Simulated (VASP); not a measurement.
# YZnSi (Amm2) in VASP: single point with r2SCAN

Aim: the single point of YZnSi with r2SCAN.

All numbers are computed with VASP 6.6.1; they aren't measurements. Logs are shortened: lines on timing, memory, paths and dates and some standing lists are left out, and cuts for length are marked.

## 1. The cell of the first run

Symmetry: Amm2, No. 38, orthorhombic system. The conventional cell has a = 4.072 Å, b = 4.082 Å, c = 7.070 Å, α = 90.00°, β = 90.00°, γ = 90.00°. Within 3.9 Å of Y (site symmetry mm2) lie 6 Si at 2.96 to 3.50 Å and 6 Zn at 2.96 to 3.50 Å. Zn (site symmetry mm2) has 1 Si at 1.37 Å within 1.8 Å. Si (site symmetry mm2) has 1 Zn at 1.37 Å within 1.8 Å.

## 2. Single point, r2SCAN (shortest bond scaled by 0.58)

Input file POSCAR:

```
YZnSi
1.0
    4.0818030464      0.0000000000      0.0000000000
   -2.0409015232      3.5349451314      0.0000000000
    0.0000000000      0.0000000000      4.0715064400
Y Zn Si
1 1 1
Direct
    0.0000000000      0.0000000000      0.0000000000
    0.1933333333      0.5966666667      0.5000000000
    0.8066666667      0.4033333333      0.5000000000
```

Input file INCAR.step1:

```
PREC = Accurate ; ENCUT = 520
ISMEAR = -1 ; SIGMA = 0.05
LREAL = F ; LASPH = T
NELM = 100 ; NBANDS = 20
GGA = PE ; ALGO = Normal
EDIFF = 1E-4 ; LWAVE = T
LCHARG = F
```

Input file INCAR.step2:

```
PREC = Accurate ; ENCUT = 520
EDIFF = 1E-7 ; ISMEAR = -1
SIGMA = 0.05 ; LREAL = F
LASPH = T ; NELM = 100
ALGO = Normal ; ISIF = 2
LWAVE = F ; LCHARG = F
METAGGA = R2SCAN ; LMIXTAU = T
NBANDS = 20 ; ISTART = 1
```

Input file KPOINTS:

```
Automatic mesh
0
Gamma
  9 9 8
```

Potentials or basis: VASP PAW PBE potentials, release 64 (Y_sv, Zn, Si).

Command:

```sh
> cat potpaw_PBE.64/Y_sv/POTCAR potpaw_PBE.64/Zn/POTCAR potpaw_PBE.64/Si/POTCAR > POTCAR
> cp INCAR.step1 INCAR
> mpirun -np 1 vasp_std > vasp.out
> cp INCAR.step2 INCAR
> mpirun -np 1 vasp_std > vasp.out
```

OUTCAR:

```text
PREC = Accurate
   ENCUT = 520
   EDIFF = 1E-7
   ISMEAR = -1
   LREAL = F
   LASPH = T
   NELM = 100
   ISIF = 2
   METAGGA = R2SCAN
   ISTART = 1

 ion  position               nearest neighbor table
   1  0.000  0.000  0.000-   2 2.96   2 2.96   3 2.96   3 2.96   3 2.96   3 2.96   2 2.96   2 2.96
                             3 3.50   3 3.50   2 3.50   2 3.50
   2  0.193  0.597  0.500-   3 1.37   1 2.96   1 2.96   1 2.96   1 2.96   3 2.98   3 2.98   1 3.50
                             1 3.50
   3  0.807  0.403  0.500-   2 1.37   1 2.96   1 2.96   1 2.96   1 2.96   2 2.98   2 2.98   1 3.50
                             1 3.50

 -----------------------------------------------------------------------------
|                                                                             |
|           W    W    AA    RRRRR   N    N  II  N    N   GGGG   !!!           |
|           W    W   A  A   R    R  NN   N  II  NN   N  G    G  !!!           |
|           W    W  A    A  R    R  N N  N  II  N N  N  G       !!!           |
|           W WW W  AAAAAA  RRRRR   N  N N  II  N  N N  G  GGG   !            |
|           WW  WW  A    A  R   R   N   NN  II  N   NN  G    G                |
|           W    W  A    A  R    R  N    N  II  N    N   GGGG   !!!           |
|                                                                             |
|     The distance between some ions is very small. Please check the          |
|     nearest-neighbor list in the OUTCAR file.                               |
|     I HOPE YOU KNOW WHAT YOU ARE DOING!                                     |
|                                                                             |
 -----------------------------------------------------------------------------

  LATTYP: Found a hexagonal cell.
 ALAT       =     4.0818030464
 C/A-ratio  =     0.9974774367

  Lattice vectors:

 A1 = (   4.0818030464,   0.0000000000,   0.0000000000)
 A2 = (  -2.0409015232,   3.5349451314,   0.0000000000)
 A3 = (   0.0000000000,   0.0000000000,   4.0715064400)

Analysis of symmetry for initial positions (statically):
=====================================================================
 Subroutine PRICEL returns:
 Original cell was already a primitive cell.

 Routine SETGRP: Setting up the symmetry group for a
 hexagonal supercell.

 Subroutine GETGRP returns: Found  4 space group operations
 (whereof  4 operations were pure point group operations)
 out of a pool of 24 trial point group operations.

The static configuration has the point symmetry C_2v.

Analysis of symmetry for dynamics (positions and initial velocities):
=====================================================================
 Subroutine PRICEL returns:
 Original cell was already a primitive cell.

 Routine SETGRP: Setting up the symmetry group for a
 hexagonal supercell.

 Subroutine GETGRP returns: Found  4 space group operations
 (whereof  4 operations were pure point group operations)
 out of a pool of 24 trial point group operations.

The dynamic configuration has the point symmetry C_2v.

 Subroutine INISYM returns: Found  4 space group operations
 (whereof  4 operations are pure point group operations),
 and found     1 'primitive' translations

----------------------------------------------------------------------------------------

                                     Primitive cell

  volume of cell :      58.7476

  direct lattice vectors                    reciprocal lattice vectors
     4.081803046  0.000000000  0.000000000     0.244989773  0.141444911  0.000000000
    -2.040901523  3.534945131  0.000000000     0.000000000  0.282889822  0.000000000
     0.000000000  0.000000000  4.071506440     0.000000000  0.000000000  0.245609338

  length of vectors
     4.081803046  4.081803046  4.071506440     0.282889822  0.282889822  0.245609338

  position of ions in fractional coordinates (direct lattice)
     0.000000000  0.000000000  0.000000000
     0.193333333  0.596666667  0.500000000
     0.806666667  0.403333333  0.500000000

  ion indices of the primitive-cell ions
   primitive index   ion index
                 1           1
                 2           2
                 3           3

----------------------------------------------------------------------------------------

 KPOINTS: Automatic mesh

Automatic generation of k-mesh.
 Grid dimensions read from file:
 generate k-points for:    9    9    8

 Generating k-lattice:

  Cartesian coordinates                     Fractional coordinates (reciprocal lattice)
     0.027221086  0.015716101  0.000000000     0.111111111  0.000000000  0.000000000
     0.000000000  0.031432202  0.000000000     0.000000000  0.111111111  0.000000000
     0.000000000  0.000000000  0.030701167     0.000000000  0.000000000  0.125000000

  Length of vectors
     0.031432202  0.031432202  0.030701167

  Shift w.r.t. Gamma in fractional coordinates (k-lattice)
     0.000000000  0.000000000  0.000000000

 Subroutine IBZKPT returns following result:
 ===========================================

 Found    125 irreducible k-points:

 Following reciprocal coordinates:
            Coordinates               Weight
  0.000000  0.000000  0.000000      1.000000
  0.111111  0.000000  0.000000      2.000000
  0.000000  0.111111  0.000000      4.000000
  0.222222  0.000000  0.000000      2.000000
  0.000000  0.222222  0.000000      4.000000
  0.333333  0.000000  0.000000      2.000000
[... 16 lines left out ...]
 -0.222222 -0.444444  0.000000      4.000000
  0.444444  0.333333  0.000000      4.000000
 [... further k-points ...]
   k-points           NKPTS =    125   k-points in BZ     NKDIM =    125   number of bands    NBANDS=     20
   number of dos      NEDOS =    301   number of ions     NIONS =      3
   total plane-waves  NPLWV =  27000
   dimension x,y,z NGX =    30 NGY =   30 NGZ =   30
   dimension x,y,z NGXF=    60 NGYF=   60 NGZF=   60
   ions per type =               1   1   1
   NGX,Y,Z   is equivalent  to a cutoff of  12.22, 12.22, 12.25 a.u.
   NGXF,Y,Z  is equivalent  to a cutoff of  24.44, 24.44, 24.50 a.u.
 SYSTEM =  unknown system
   PREC   = accura    normal or accurate (medium, high low for compatibility)
   ISTART =      1    job   : 0-new  1-cont  2-samecut
   ICHARG =      0    charge: 1-file 2-atom 10-const
   ISPIN  =      1    spin polarized calculation?
   LNONCOLLINEAR =      F non collinear calculations
   LSORBIT =      F    spin-orbit coupling
   LASPH  =      T    aspherical Exc in radial PAW
   ENCUT  =  520.0 eV  38.22 Ry    6.18 a.u.   7.59  7.59  7.57*2*pi/ulx,y,z
   NELM   =    100;   NELMIN=  2; NELMDL=  0     # of ELM steps
   EDIFF  = 0.1E-06   stopping-criterion for ELM
   LREAL  =      F    real-space projection
   EDIFFG = 0.1E-05   stopping-criterion for IOM
   NSW    =      0    number of steps for IOM
   IBRION =     -1    ionic relax: 0-MD 1-quasi-New 2-CG
   NFREE  =      0    steps in history (QN), initial steepest desc. (CG)
   ISIF   =      2    stress and relaxation
   ISYM   =      2    0-nonsym 1-usesym 2-fastsym
   POTIM  = 0.5000    time-step for ionic-motion
   TEBEG  =    0.0;   TEEND  =   0.0 temperature during run
   PSTRESS=    0.0 pullay stress
   NELECT =      27.0000    total number of electrons
   NUPDOWN=      -1.0000    fix difference up-down
   EMIN   =  10.00;   EMAX   =-10.00  energy-range for DOS
   EFERMI =   0.00;   METHOD = LEGACY
   ISMEAR =    -1;   SIGMA  =   0.05  broadening in eV -4-tet -1-fermi 0-gaus
   EFERMI_NEDOS =   21; number of points for ismear=-14 and -15
   IALGO  =     38    algorithm
   IMIX   =      4    mixing-type and parameters
     AMIX     =   0.40;   BMIX     =  1.00
     AMIX_MAG =   1.60;   BMIX_MAG =  1.00
  volume/ion in A,a.u.               =      19.58       132.15
  Fermi-wavevector in a.u.,A,eV,Ry     =   1.263377  2.387435 21.716534  1.596120
  Thomas-Fermi vector in A             =   2.396737
   LORBIT       =      0    0 simple, 1 ext, 2 COOP (PROOUT), +10 PAW based schemes
   METAGGA = R2SCAN    functional components
   LHFCALC =     F    Hartree Fock is set to
   AEXX    =    0.0000 exact exchange contribution
   IVDW    =     0    specifies the selected vdW correction
   LEPSILON=     F    determine dielectric tensor
   LRPA    =     F    only Hartree local field effects (RPA)
 non-spin polarized calculation
  energy-cutoff  :      520.00
  volume of cell :       58.75
 maximum number of plane-waves:      1597
   NGX = 15   NGY = 15   NGZ = 15

 number of electron      26.9999999 magnetization

 Free energy of the ion-electron system (eV)
  ---------------------------------------------------
  ext. energy  EPLUGINS =         0.00000000
  ---------------------------------------------------
  free energy    TOTEN  =       -24.23908877 eV

  energy without entropy =      -24.22863995  energy(sigma->0) =      -24.23386436

 E-fermi :   4.9788     XC(G=0): -11.1573

 val. band max:        4.9651181011   @ k =  -0.1111   0.4444   0.2500
 cond. band min:       5.0145301083   @ k =   0.0000   0.0000   0.0000
 fundamental gap:      0.0494120073
 Fermi energy:         4.9788082968

 k-point     1 :       0.0000    0.0000    0.0000
  band No.  band energies     occupation
      1     -39.2224      2.00000
      2     -18.5847      2.00000
      3     -18.5264      2.00000
      4     -18.5153      2.00000
      5      -8.4258      2.00000
      6      -7.3993      2.00000
[... 12 lines left out ...]
     19      10.3133      0.00000
     20      10.9452      0.00000

 k-point     2 :       0.1111    0.0000    0.0000
  band No.  band energies     occupation
      1     -39.2214      2.00000
      2     -18.5825      2.00000
      3     -18.5317      2.00000
      4     -18.5303      2.00000
      5      -8.4007      2.00000
      6      -7.3893      2.00000
[... 12 lines left out ...]
     19       9.4073      0.00000
     20      10.9282      0.00000

 k-point     3 :       0.0000    0.1111    0.0000
  band No.  band energies     occupation
      1     -39.2213      2.00000
      2     -18.5821      2.00000
      3     -18.5450      2.00000
      4     -18.5205      2.00000
      5      -8.4098      2.00000
      6      -7.4027      2.00000
[... 12 lines left out ...]
     19       9.8765      0.00000
     20      10.9674      0.00000

 k-point     4 :       0.2222    0.0000    0.0000
  band No.  band energies     occupation
      1     -39.2188      2.00000
      2     -18.5768      2.00000
      3     -18.5730      2.00000
      4     -18.5400      2.00000
      5      -8.3422      2.00000
      6      -7.3639      2.00000
[... 12 lines left out ...]
     19       9.3218      0.00000
     20      10.9961      0.00000

 k-point     5 :       0.0000    0.2222    0.0000
  band No.  band energies     occupation
      1     -39.2185      2.00000
      2     -18.5938      2.00000
      3     -18.5757      2.00000
      4     -18.5313      2.00000
      5      -8.3728      2.00000
      6      -7.4108      2.00000
[... 12 lines left out ...]
     19       9.4307      0.00000
     20      11.2710      0.00000
[... 353 lines left out ...]
      6      -7.4347      2.00000
[... 12 lines left out ...]
     19      10.8146      0.00000
     20      11.5876      0.00000

 k-point    22 :       0.3333    0.2222    0.0000
  band No.  band energies     occupation
      1     -39.2127      2.00000
      2     -18.6332      2.00000
      3     -18.6028      2.00000
      4     -18.5633      2.00000
      5      -8.2631      2.00000
      6      -7.3611      2.00000
[... 12 lines left out ...]
     19      10.9843      0.00000
     20      11.9366      0.00000

 k-point    23 :      -0.2222   -0.4444    0.0000
  band No.  band energies     occupation
      1     -39.2123      2.00000
      2     -18.6711      2.00000
      3     -18.5806      2.00000
      4     -18.5618      2.00000
      5      -8.2986      2.00000
      6      -7.4227      2.00000
[... 12 lines left out ...]
     19      11.3960      0.00000
     20      11.5764      0.00000

 k-point    24 :       0.4444    0.3333    0.0000
  band No.  band energies     occupation
      1     -39.2125      2.00000
      2     -18.6572      2.00000
      3     -18.5884      2.00000
      4     -18.5624      2.00000
      5      -8.2848      2.00000
      6      -7.3982      2.00000
[... 12 lines left out ...]
     19      10.7545      0.00000
     20      11.7994      0.00000

 [... further k-points ...]

------------------------ aborting loop because EDIFF is reached ----------------------------------------

  FORCE on cell =-STRESS in cart. coord.  units (eV):
  Direction    XX          YY          ZZ          XY          YZ          ZX
  --------------------------------------------------------------------------------------
  -------------------------------------------------------------------------------------
  Total       55.3447035     18.8142467      0.7770116     31.6363035      0.0000000      0.0000000
  in kB     1509.3737703    513.1065624     21.1908418    862.7927110      0.0000000      0.0000000
  external PRESSURE =     681.2237248 kB  Pullay stress =       0.0000000 kB

 VOLUME and BASIS-vectors are now :
 -----------------------------------------------------------------------------
  energy-cutoff  :      520.00
  volume of cell :       58.75
      direct lattice vectors                 reciprocal lattice vectors
     4.081803046  0.000000000  0.000000000     0.244989773  0.141444911  0.000000000
    -2.040901523  3.534945131  0.000000000     0.000000000  0.282889822  0.000000000
     0.000000000  0.000000000  4.071506440     0.000000000  0.000000000  0.245609338

 POSITION                                       TOTAL-FORCE (eV/Angst)
 -----------------------------------------------------------------------------------
      0.00000      0.00000      0.00000         0.101510      0.058607      0.000000
     -0.42859      2.10918      2.03575        49.022199     28.302980      0.000000
      2.46949      1.42576      2.03575       -49.123709    -28.361587      0.000000
 -----------------------------------------------------------------------------------
    total drift:                                0.019413      0.011290     -0.000000

  FREE ENERGIE OF THE ION-ELECTRON SYSTEM (eV)
  ---------------------------------------------------
  free  energy   TOTEN  =       -24.2390887689 eV

  energy  without entropy=      -24.2286399540  energy(sigma->0) =      -24.23386436
```

Wall time 11 min (1 thread of Intel Xeon Platinum 8259CL at 2.50GHz (Skylake/Cascade Lake), shared host); peak memory 0.31 GiB.

Results:

```
Free energy            : -24.2391 eV
Pressure               : 68.1 GPa
Largest force          : 56.723 eV/Å
Band gap on the k mesh : zero (an odd number of electrons rules out a gap without spin polarisation)
```

Forces in eV/Å, atoms in the order of the input:
```
Y     0.102   0.059   0.000
Zn   49.022  28.303   0.000
Si  -49.124 -28.362   0.000
```

Caveat: the cell differs from its parent crystal (shortest bond scaled by 0.58); atoms lie so close that the PAW spheres overlap strongly, which falsifies energies and pressures; the stress differs along the axes, from 2 to 151 GPa; the PAW data sets were made with another functional, which shifts forces and pressure a little.

The gap in the log of VASP goes by the Fermi energy; the results here count the filled bands.